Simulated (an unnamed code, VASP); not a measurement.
# Cross-check of MgF2 (Sellaite) between VASP and the unnamed code, part 2 of 2

Aim: how closely do two programs agree when they are given the same cell, functional and k mesh? The cell is taken from a series of runs on this material, whose earlier steps may have relaxed, scaled, displaced or heated it; both programs get it as it stands.

VASP 6.6.1 and the unnamed code.

So far: The starting structure; the unnamed code: single point, PBE0; VASP: single point, PBE0.

### Step 3. VASP: single point, PBE0 (continued)

Level of this step: PBE0; plane waves and PAW (Mg, F) (VASP).

Numbers of over 12 decimals in the logs are rounded to 6 here.

Parts of OUTCAR (step 3):

```text
ion  position               nearest neighbor table
   1  0.000  0.000  0.000-   3 1.98   5 1.98   4 2.00   6 2.00   4 2.00   6 2.00   2 3.61   2 3.61
                             2 3.61   2 3.61   2 3.61   2 3.61   2 3.61   2 3.61
   2  0.500  0.500  0.500-   4 1.98   6 1.98   5 2.00   3 2.00   3 2.00   5 2.00   1 3.61   1 3.61
                             1 3.61   1 3.61   1 3.61   1 3.61   1 3.61   1 3.61
   3  0.303  0.303  0.000-   1 1.98   2 2.00   2 2.00
   4  0.197  0.803  0.500-   2 1.98   1 2.00   1 2.00
   5  0.697  0.697  0.000-   1 1.98   2 2.00   2 2.00
   6  0.803  0.197  0.500-   2 1.98   1 2.00   1 2.00

  LATTYP: Found a simple tetragonal cell.
 ALAT       =     4.6250000000
 C/A-ratio  =     0.6598918919

 Subroutine GETGRP returns: Found 16 space group operations
 (whereof  8 operations were pure point group operations)

The static configuration has the point symmetry D_2h.
 The point group associated with its full space group is D_4h.

 Found     24 irreducible k-points:

   k-points           NKPTS =     24   k-points in BZ     NKDIM =     96   number of bands    NBANDS=     22

   dimension x,y,z NGX =    36 NGY =   36 NGZ =   24
   dimension x,y,z NGXF=    72 NGYF=   72 NGZF=   48

   ENCUT  =  520.0 eV  38.22 Ry    6.18 a.u.   8.60  8.60  5.67*2*pi/ulx,y,z

   NELECT =      32.0000    total number of electrons

 k-points in reciprocal lattice and weights: Automatic mesh
   0.00000000  0.00000000  0.00000000       0.010
   0.25000000  0.00000000  0.00000000       0.042
   0.50000000  0.00000000  0.00000000       0.021
   0.25000000  0.25000000  0.00000000       0.042
   0.50000000  0.25000000  0.00000000       0.042
   0.50000000  0.50000000  0.00000000       0.010
   0.00000000  0.00000000  0.16666667       0.021
   0.25000000  0.00000000  0.16666667       0.083
   0.50000000  0.00000000  0.16666667       0.042
[...]
0.50000000  0.25000000  0.50000000       0.042
   0.50000000  0.50000000  0.50000000       0.010

  exchange ACFDT corr.  =         0.00000000  see jH, gK, PRB 81, 115126

 average (electrostatic) potential at core
       1 -33.3818       2 -33.3818       3 -69.8462       4 -69.8462       5 -69.8462
       6 -69.8462

 E-fermi :  -3.3644

 k-point     1 :       0.0000    0.0000    0.0000
  band No.  band energies     occupation
    ...
     12      -4.6175      2.00000
     13      -4.0831      2.00000
     14      -3.6942      2.00000
     15      -3.6942      2.00000
     16      -3.4064      2.00000
     17       6.7489      0.00000
     18      12.0195      0.00000
     19      12.0195      0.00000
     20      13.4957      0.00000
     21      14.2901      0.00000
    ...

 k-point     2 :       0.2500    0.0000    0.0000
  band No.  band energies     occupation
    ...
     12      -4.5407      2.00000
     13      -4.2097      2.00000
     14      -4.1624      2.00000
     15      -3.7460      2.00000
     16      -3.5567      2.00000
     17       7.5065      0.00000
     18      11.0481      0.00000
     19      12.4160      0.00000
     20      13.6606      0.00000
     21      14.8543      0.00000
    ...

 k-point     3 :       0.5000    0.0000    0.0000
  band No.  band energies     occupation
    ...
     12      -4.7834      2.00000
     13      -4.3529      2.00000
     14      -4.3529      2.00000
     15      -3.7856      2.00000
     16      -3.7856      2.00000
     17       9.2323      0.00000
     18       9.2323      0.00000
     19      13.2948      0.00000
     20      13.2948      0.00000
     21      15.4816      0.00000
    ...

  Total        0.1367300      0.1367300      0.0248822     -0.0000000      0.0000000      0.0000000
  in kB        3.3555696      3.3555696      0.6106485     -0.0000000      0.0000000      0.0000000
  external PRESSURE =       2.4405959 kB  Pullay stress =       0.0000000 kB

  energy-cutoff  :      520.00
  volume of cell :       65.28
      direct lattice vectors                 reciprocal lattice vectors
     4.625000000  0.000000000  0.000000000     0.216216216  0.000000000  0.000000000
     0.000000000  4.625000000  0.000000000     0.000000000  0.216216216  0.000000000
     0.000000000  0.000000000  3.052000000     0.000000000  0.000000000  0.327653997

 POSITION                                       TOTAL-FORCE (eV/Angst)
 -----------------------------------------------------------------------------------
      0.00000      0.00000      0.00000         0.000000      0.000000      0.000000
      2.31250      2.31250      1.52600         0.000000      0.000000      0.000000
      1.40137      1.40137      0.00000         0.014111      0.014111     -0.000000
      0.91113      3.71387      1.52600        -0.014111      0.014111      0.000000
      3.22363      3.22363      0.00000        -0.014111     -0.014111      0.000000
      3.71387      0.91113      1.52600         0.014111     -0.014111      0.000000
 -----------------------------------------------------------------------------------
    total drift:                               -0.000000      0.000000      0.000000

  FREE ENERGIE OF THE ION-ELECTRON SYSTEM (eV)
  ---------------------------------------------------
  free  energy   TOTEN  =       -39.7395725177 eV

  energy  without entropy=      -39.7395725177  energy(sigma->0) =      -39.73957252

 total charge
# of ion       s       p       d       tot
------------------------------------------
    1        0.119   0.155   0.074   0.348
    2        0.119   0.155   0.074   0.348
    3        1.739   4.461   0.000   6.201
    4        1.739   4.461   0.000   6.201
    5        1.739   4.461   0.000   6.201
    6        1.739   4.461   0.000   6.201
--------------------------------------------------
tot          7.196  18.154   0.149  25.499

[... 3 further parts left out ...]
```

The run ends at a pressure of 0.24 GPa, with forces up to 0.020 eV/Å.

### Step 4. Side by side

Known differences besides the potentials themselves: exact exchange at q = 0 is treated differently, which shows on coarse meshes; VASP keeps PBE cores, the unnamed code makes them for the functional; fixed occupations in the unnamed code, narrow Gaussian smearing in VASP; the data sets hold 48 valence electrons in the unnamed code (on its default PAW (the set named soft_2) files) and 32 in VASP; the cutoff is 420 eV in the unnamed code and 520 eV in VASP; VASP takes a coarser grid for exact exchange (PRECFOCK = Fast). Total energies have different zeros and are not compared.

The two programs side by side:

| quantity | unnamed code | VASP | difference |
| --- | --- | --- | --- |
| gap on the k mesh (eV) | 10.213 | 10.155 | +0.058 |

A gap on the mesh is an upper bound, since the band edges may lie between its points.

### Step 5. Outcome

```json
{"difference in gap on the k mesh (single point, PBE0)": "0.058 eV"}
```

In words: The difference in gap on the k mesh is 0.058 eV (single point, PBE0), within the 0.08 eV picked in this series as the mark of a large difference. The data sets hold unlike numbers of valence electrons (48 in the unnamed code and 32 in VASP), so part of the differences may come from the potentials. Such differences can come from data sets, numerical settings and the points named under the comparisons, not from the functional's error against experiment.

What the underlying runs cost (PBE0, MgF2, 6 atoms, k-mesh 4×4×6), on shared hosts:

| program | run | cutoff | hardware | wall time |
| --- | --- | --- | --- | --- |
| VASP | SCF | 520 eV | 8 MPI ranks of Intel Xeon Platinum 8488C (Sapphire Rapids) | not given |
| unnamed code | SCF and bands | 420 eV | 1 × NVIDIA H100 80GB HBM3 (shared by up to 6 runs) with 3 threads of AMD EPYC 7R13 (Zen 3) | 45 s |

[Lines on the potential files, build, host, timing and source positions are cut from VASP's logs without a mark.]

[Logs are printed without paths, hosts, clocks, repeated set-up lines and the standing remarks that a program may print on its own settings, such as how far it seeks lower states.]

[Hosts, paths, dates, database ids (printed as entryN), source tags and the programs' standing remarks are cut or masked in the printed files.]

[VASP runs that did not converge can be left out without a line of their own.]
